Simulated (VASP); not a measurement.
# MgIn15P15 (a cell with a defect) in VASP: single point with LDA

Aim: the single point of MgIn15P15 (a cell with a defect) with LDA.

Program: VASP 6.6.1. These are calculated values, not measurements. Logs are shortened: lines on timing, memory, paths and dates and some standing lists are left out, and cuts for length are marked.

## (1) The cell of the first run

The cell holds a defect, 31 atoms: a = 10.233 Å, b = 10.233 Å, c = 10.233 Å, α = 109.47°, β = 109.47°, γ = 109.47°.

## (2) Single point, LDA, collinear spin

File INCAR:

```
SYSTEM = MgIn15P15
  PREC = Accurate
  ENCUT = 520
  EDIFF = 1E-6
  ISMEAR = -1
  SIGMA = 0.01
  LREAL = Auto
  LASPH = .True.
  NELM = 200
  ALGO = Normal
  ISIF = 2
  LWAVE = .False.
  LCHARG = .False.
  ISPIN = 2
  MAGMOM = 0 0.03 0.03 0 0 0 0 0 0 0 0 0.03 0 0 0 0.01 0.01 0.01 0.01 0 0 0.01 0.01 0.02 0.01 0 0.01 0.01 0.02 0.02 0.01
  LORBIT = 11
  NUPDOWN = 1.0
  NBANDS = 161
  NELECT = 271.0
  GGA_COMPAT = .False.
```

File KPOINTS:

```
Automatic mesh
0
Gamma
  1 1 1
  0.25 0.25 0.25
```

File POSCAR:

```
MgIn15P15
1.0
   -5.9082634705      5.9082634705     -5.9082634705
    5.9082634705      5.9082634705      5.9082634705
    5.9082634705     -5.9082634705     -5.9082634705
In Mg P
15 1 15
Direct
    0.0048516899      0.0021379232      0.0024903696
   -0.0011372500      0.2498905060      0.7658027922
   -0.0007806856      0.5162047220      0.5009911980
    0.0045040597      0.7516162021      0.2529104945
    0.2524460390     -0.0005332816      0.7483320494
    0.2525774868      0.4975479094      0.2502744860
    0.2490844746      0.7504418038      0.0014450526
    0.4946405149     -0.0031028307      0.5007430609
    0.4949972840      0.2498481574      0.2477788785
    0.5024828420      0.4999223855     -0.0015170221
    0.5030141541      0.7482143997      0.7513783166
    0.7329894711     -0.0165607893      0.2347378219
    0.7487536522      0.2499352945      0.0004968263
    0.7476377898      0.5025711072      0.7536841599
    0.7486110807      0.7494021565      0.5009292284
    0.2707791495      0.2499059454      0.5005523841
    0.0009913806     -0.0024282695      0.7478518267
    0.0011444939      0.4971229175      0.2484677951
    0.0001878597      0.7501693795      0.0010418653
    0.2474640146      0.0012750827      0.5006049657
    0.2477675921      0.2498052877      0.2519998650
    0.2531849876      0.5021962333      0.0002055649
    0.2535820937      0.7497327415      0.7534280976
    0.4994751835      0.0026401001      0.2536152179
    0.4999633118      0.2497531261      0.0002779320
    0.4961249470      0.4984507257      0.7491327031
    0.4998938706      0.7494629463      0.5008087164
    0.7539832636      0.0027170865      0.0013573805
    0.7464843041      0.2497245334      0.7480736420
    0.7465898264      0.4970761731      0.5008064464
    0.7534258306      0.7496890564      0.2533897595
```

Potentials or basis: VASP PAW LDA potentials, release 64 (In_d, Mg, P).

Command:

```bash
$ cat potpaw_LDA.64/In_d/POTCAR potpaw_LDA.64/Mg/POTCAR potpaw_LDA.64/P/POTCAR > POTCAR
$ mpirun -np 1 vasp_std > vasp.out
```

OUTCAR:

```text
SYSTEM = MgIn15P15
   PREC = Accurate
   ENCUT = 520
   EDIFF = 1E-6
   ISMEAR = -1
   LREAL = Auto
   LASPH = .True.
   NELM = 200
   ISIF = 2
   ISPIN = 2
   LORBIT = 11
   NUPDOWN = 1.0
   NELECT = 271.0

 ion  position               nearest neighbor table
   1  0.005  0.002  0.002-  21 2.53  19 2.56  28 2.57  17 2.58
   2  0.999  0.250  0.766-  29 2.53  22 2.53  17 2.53
   3  0.999  0.516  0.501-  30 2.53  23 2.53  18 2.53
   4  0.005  0.752  0.253-  20 2.53  19 2.56  31 2.56  18 2.58
   5  0.252  0.999  0.748-  20 2.52  25 2.56  17 2.57  23 2.58
   6  0.253  0.498  0.250-  21 2.53  27 2.56  18 2.57  22 2.58
   7  0.249  0.750  0.001-  19 2.54  22 2.55  23 2.55  24 2.57
   8  0.495  0.997  0.501-  20 2.54  27 2.55  24 2.57  29 2.57
   9  0.495  0.250  0.248-  21 2.54  25 2.55  30 2.57  24 2.57
  10  0.502  0.500  0.998-  26 2.53  25 2.56  22 2.56  31 2.58
  11  0.503  0.748  0.751-  26 2.53  27 2.56  23 2.56  28 2.58
  12  0.733  0.983  0.235-  24 2.53  31 2.53  28 2.53
  13  0.749  0.250  0.000-  25 2.54  18 2.55  28 2.55  29 2.57
  14  0.748  0.503  0.754-  26 2.54  19 2.55  29 2.56  30 2.57
  15  0.749  0.749  0.501-  27 2.55  17 2.55  31 2.55  30 2.57
  16  0.271  0.250  0.501-  26 2.47  21 2.47  20 2.48
  17  0.001  0.998  0.748-   2 2.53  15 2.55   5 2.57   1 2.58
  18  0.001  0.497  0.248-   3 2.53  13 2.55   6 2.57   4 2.58
  19  0.000  0.750  0.001-   7 2.54  14 2.55   1 2.56   4 2.56
  20  0.247  0.001  0.501-  16 2.48   5 2.52   4 2.53   8 2.54
  21  0.248  0.250  0.252-  16 2.47   1 2.53   6 2.53   9 2.54
  22  0.253  0.502  0.000-   2 2.53   7 2.55  10 2.56   6 2.58
  23  0.254  0.750  0.753-   3 2.53   7 2.55  11 2.56   5 2.58
  24  0.499  0.003  0.254-  12 2.53   9 2.57   8 2.57   7 2.57
  25  0.500  0.250  0.000-  13 2.54   9 2.55   5 2.56  10 2.56
  26  0.496  0.498  0.749-  16 2.47  11 2.53  10 2.53  14 2.54
  27  0.500  0.749  0.501-  15 2.55   8 2.55   6 2.56  11 2.56
  28  0.754  0.003  0.001-  12 2.53  13 2.55   1 2.57  11 2.58
  29  0.746  0.250  0.748-   2 2.53  14 2.56   8 2.57  13 2.57
  30  0.747  0.497  0.501-   3 2.53   9 2.57  14 2.57  15 2.57
  31  0.753  0.750  0.253-  12 2.53  15 2.55   4 2.56  10 2.58

  LATTYP: Found a body centered cubic cell.
 ALAT       =    11.8165269410

  Lattice vectors:

 A1 = (  -5.9082634705,   5.9082634705,  -5.9082634705)
 A2 = (   5.9082634705,   5.9082634705,   5.9082634705)
 A3 = (   5.9082634705,  -5.9082634705,  -5.9082634705)

Analysis of symmetry for initial positions (statically):
=====================================================================
 Subroutine PRICEL returns:
 Original cell was already a primitive cell.

 Routine SETGRP: Setting up the symmetry group for a
 body centered cubic supercell.

 Subroutine GETGRP returns: Found  1 space group operations
 (whereof  1 operations were pure point group operations)
 out of a pool of 48 trial point group operations.

The static configuration has the point symmetry C_1 .

Analysis of symmetry for dynamics (positions and initial velocities):
=====================================================================
 Subroutine PRICEL returns:
 Original cell was already a primitive cell.

 Routine SETGRP: Setting up the symmetry group for a
 body centered cubic supercell.

 Subroutine GETGRP returns: Found  1 space group operations
 (whereof  1 operations were pure point group operations)
 out of a pool of 48 trial point group operations.

The dynamic configuration has the point symmetry C_1 .

Analysis of structural, dynamic, and magnetic symmetry:
=====================================================================
 Subroutine PRICEL returns:
 Original cell was already a primitive cell.

 Routine SETGRP: Setting up the symmetry group for a
 body centered cubic supercell.

 Subroutine GETGRP returns: Found  1 space group operations
 (whereof  1 operations were pure point group operations)
 out of a pool of 48 trial point group operations.

The overall configuration has the point symmetry C_1 .

 Subroutine INISYM returns: Found  1 space group operations
 (whereof  1 operations are pure point group operations),
 and found     1 'primitive' translations

[... 112 lines left out ...]
   total plane-waves  NPLWV = 512000
   dimension x,y,z NGX =    80 NGY =   80 NGZ =   80
   dimension x,y,z NGXF=   160 NGYF=  160 NGZF=  160
   ions per type =              15   1  15
   NGX,Y,Z   is equivalent  to a cutoff of  13.00, 13.00, 13.00 a.u.
   NGXF,Y,Z  is equivalent  to a cutoff of  25.99, 25.99, 25.99 a.u.
 SYSTEM =  MgIn15P15
   PREC   = accura    normal or accurate (medium, high low for compatibility)
   ISTART =      0    job   : 0-new  1-cont  2-samecut
   ICHARG =      2    charge: 1-file 2-atom 10-const
   ISPIN  =      2    spin polarized calculation?
   LNONCOLLINEAR =      F non collinear calculations
   LSORBIT =      F    spin-orbit coupling
   LASPH  =      T    aspherical Exc in radial PAW
   ENCUT  =  520.0 eV  38.22 Ry    6.18 a.u.  19.03 19.03 19.03*2*pi/ulx,y,z
   NELM   =    200;   NELMIN=  2; NELMDL= -5     # of ELM steps
   EDIFF  = 0.1E-05   stopping-criterion for ELM
   LREAL  =      T    real-space projection
   EDIFFG = 0.1E-04   stopping-criterion for IOM
   NSW    =      0    number of steps for IOM
   IBRION =     -1    ionic relax: 0-MD 1-quasi-New 2-CG
   NFREE  =      0    steps in history (QN), initial steepest desc. (CG)
   ISIF   =      2    stress and relaxation
   ISYM   =      2    0-nonsym 1-usesym 2-fastsym
   POTIM  = 0.5000    time-step for ionic-motion
   TEBEG  =    0.0;   TEEND  =   0.0 temperature during run
   PSTRESS=    0.0 pullay stress
   NELECT =     271.0000    total number of electrons
   NUPDOWN=       1.0000    fix difference up-down
   EMIN   =  10.00;   EMAX   =-10.00  energy-range for DOS
   EFERMI =   0.00;   METHOD = LEGACY
   ISMEAR =    -1;   SIGMA  =   0.01  broadening in eV -4-tet -1-fermi 0-gaus
   EFERMI_NEDOS =   21; number of points for ismear=-14 and -15
   IALGO  =     38    algorithm
   IMIX   =      4    mixing-type and parameters
     AMIX     =   0.40;   BMIX     =  1.00
     AMIX_MAG =   1.60;   BMIX_MAG =  1.00
  volume/ion in A,a.u.               =      26.61       179.59
  Fermi-wavevector in a.u.,A,eV,Ry     =   1.129583  2.134602 17.360454  1.275957
  Thomas-Fermi vector in A             =   2.266277
   LORBIT       =     11    0 simple, 1 ext, 2 COOP (PROOUT), +10 PAW based schemes
   GGA     = CA    functional components
   LHFCALC =     F    Hartree Fock is set to
   AEXX    =    0.0000 exact exchange contribution
   IVDW    =     0    specifies the selected vdW correction
   LEPSILON=     F    determine dielectric tensor
   LRPA    =     F    only Hartree local field effects (RPA)
 spin polarized calculation
  energy-cutoff  :      520.00
  volume of cell :      824.97
 maximum number of plane-waves:     22108
 NGX is ok and might be reduce to    80
   NGX = 39   NGY = 39   NGZ = 39

 number of electron     271.0000011 magnetization       1.0000096

 Free energy of the ion-electron system (eV)
  ---------------------------------------------------
  ext. energy  EPLUGINS =         0.00000000
  ---------------------------------------------------
  free energy    TOTEN  =      -148.55122205 eV

  energy without entropy =     -148.55122205  energy(sigma->0) =     -148.55122205

 E-fermi :   4.1625     XC(G=0):  -9.2647

 val. band max:        4.2375751899   @ k =   0.2500   0.2500   0.2500
 cond. band min:       4.4718197116   @ k =   0.2500   0.2500   0.2500
 fundamental gap:      0.2342445217
 Fermi energy:         4.5072534221

 spin component 1

 k-point     1 :       0.2500    0.2500    0.2500
  band No.  band energies     occupation
      1     -10.0668      1.00000
      2     -10.0664      1.00000
      3     -10.0610      1.00000
      4     -10.0602      1.00000
      5     -10.0570      1.00000
      6     -10.0556      1.00000
[... 139 lines left out ...]
    146       6.7610      0.00000
    147       6.7936      0.00000
 Fermi energy:         4.1625426146

 spin component 2

 k-point     1 :       0.2500    0.2500    0.2500
  band No.  band energies     occupation
      1     -10.0529      1.00000
      2     -10.0527      1.00000
      3     -10.0471      1.00000
      4     -10.0468      1.00000
      5     -10.0423      1.00000
      6     -10.0420      1.00000
[... 139 lines left out ...]
    146       6.7726      0.00000
    147       6.8056      0.00000
 [bands above 147 left out]

------------------------ aborting loop because EDIFF is reached ----------------------------------------

  FORCE on cell =-STRESS in cart. coord.  units (eV):
  Direction    XX          YY          ZZ          XY          YZ          ZX
  --------------------------------------------------------------------------------------
  -------------------------------------------------------------------------------------
  Total      -21.0579493    -21.0512225    -21.0538868      0.1680533      0.1186966     -0.1320380
  in kB      -40.8965907    -40.8835267    -40.8887009      0.3263759      0.2305203     -0.2564306
  external PRESSURE =     -40.8896061 kB  Pullay stress =       0.0000000 kB

 VOLUME and BASIS-vectors are now :
 -----------------------------------------------------------------------------
  energy-cutoff  :      520.00
  volume of cell :      824.97
      direct lattice vectors                 reciprocal lattice vectors
    -5.908263470  5.908263470 -5.908263470     0.000000000  0.084627235 -0.084627235
     5.908263470  5.908263470  5.908263470     0.084627235  0.084627235  0.000000000
     5.908263470 -5.908263470 -5.908263470     0.084627235  0.000000000 -0.084627235

 POSITION                                       TOTAL-FORCE (eV/Angst)
 -----------------------------------------------------------------------------------
     -0.00132      0.02658     -0.03075         0.021523     -0.003497      0.000592
      0.09944      2.85340     -8.94969         0.139256     -0.139754     -0.140926
      0.10621      5.99354     -5.81377         0.136496      0.127955      0.134170
      5.90840      2.97310      2.91987         0.022595      0.008268      0.000211
      8.83494      2.97529     -0.00775         0.000207      0.004332      0.022683
      2.92604      2.95325     -0.03134         0.005783     -0.027781     -0.000803
[... 23 lines left out ...]
      1.48470      4.38901     -4.43309         0.017371      0.017626      0.009925
      1.47502      7.38371     -1.51917        -0.002987     -0.007645      0.011848
 -----------------------------------------------------------------------------------
    total drift:                               -0.022400      0.041487      0.027599

  FREE ENERGIE OF THE ION-ELECTRON SYSTEM (eV)
  ---------------------------------------------------
  free  energy   TOTEN  =      -148.5512220490 eV

  energy  without entropy=     -148.5512220490  energy(sigma->0) =     -148.55122205

 total charge

# of ion       s       p       d       tot
------------------------------------------
    1        0.835   0.754   9.893  11.482
    2        0.885   0.657   9.875  11.417
    3        0.885   0.659   9.875  11.419
    4        0.835   0.754   9.893  11.482
    5        0.835   0.754   9.893  11.482
    6        0.835   0.754   9.893  11.482
[... 23 lines left out ...]
   30        1.033   1.468   0.000   2.500
   31        1.033   1.467   0.000   2.501
--------------------------------------------------
tot         28.341  33.299 148.369 210.009

 magnetization (x)

# of ion       s       p       d       tot
------------------------------------------
    1        0.002   0.004   0.000   0.007
    2        0.011   0.045   0.001   0.057
    3        0.010   0.044   0.001   0.055
    4        0.002   0.004   0.000   0.007
    5        0.002   0.004   0.000   0.007
    6        0.002   0.004   0.000   0.007
[... 23 lines left out ...]
   30        0.002   0.012   0.000   0.013
   31        0.001   0.006   0.000   0.008
--------------------------------------------------
tot          0.072   0.260   0.008   0.340
```

Wall time 19 min (1 thread of Intel Xeon 8259CL, shared host); peak memory 0.91 GiB.

What came out:

```yaml
Free_energy: -148.5512 eV
Largest_force: 0.242 eV/Å
Net_moment: 1.00 μB per cell
Site_moments: In +0.01, +0.06, +0.00 (each value once); Mg +0.01; P +0.01, +0.00 (each value once) μB
Valence_electrons_inside_the_program's_atomic_spheres: In 11.48, 11.42, 11.49 (each value once); Mg 0.37; P 2.50, 2.53 (each value once)
```

Forces in eV/Å, atoms in the order of the input:
```
In   0.022 -0.003  0.001
In   0.139 -0.140 -0.141
In   0.136  0.128  0.134
In   0.023  0.008  0.000
In   0.000  0.004  0.023
In   0.006 -0.028 -0.001
In  -0.011  0.017 -0.004
In   0.011  0.012  0.014
In   0.014 -0.015 -0.004
In  -0.010  0.009  0.024
In  -0.005 -0.023  0.005
In  -0.124 -0.134  0.129
In  -0.013  0.007 -0.004
In  -0.011 -0.009  0.018
In  -0.015  0.006  0.000
Mg  -0.092  0.088 -0.095
P    0.013 -0.009 -0.006
P    0.013  0.004  0.010
P    0.000  0.003 -0.008
P   -0.098 -0.079 -0.095
P   -0.096  0.096  0.077
P    0.007 -0.013 -0.007
P    0.012  0.001  0.011
P   -0.017 -0.018  0.014
P   -0.003  0.004 -0.001
P    0.081  0.093 -0.102
P   -0.002  0.003 -0.007
P   -0.004 -0.011  0.012
P    0.010 -0.012 -0.018
P    0.017  0.018  0.010
P   -0.003 -0.008  0.012
```

Caveat: the k points lie up to 0.75 Å⁻¹ apart; the cell carries a net charge on a neutralising background, which shifts energy and pressure; the cell is charged against a uniform background, so pressure and absolute levels hang on convention; spin-orbit coupling is left out, which moves the levels of the heavy elements; the total moment is fixed, so each spin has its own Fermi level and the state may be an excited one.
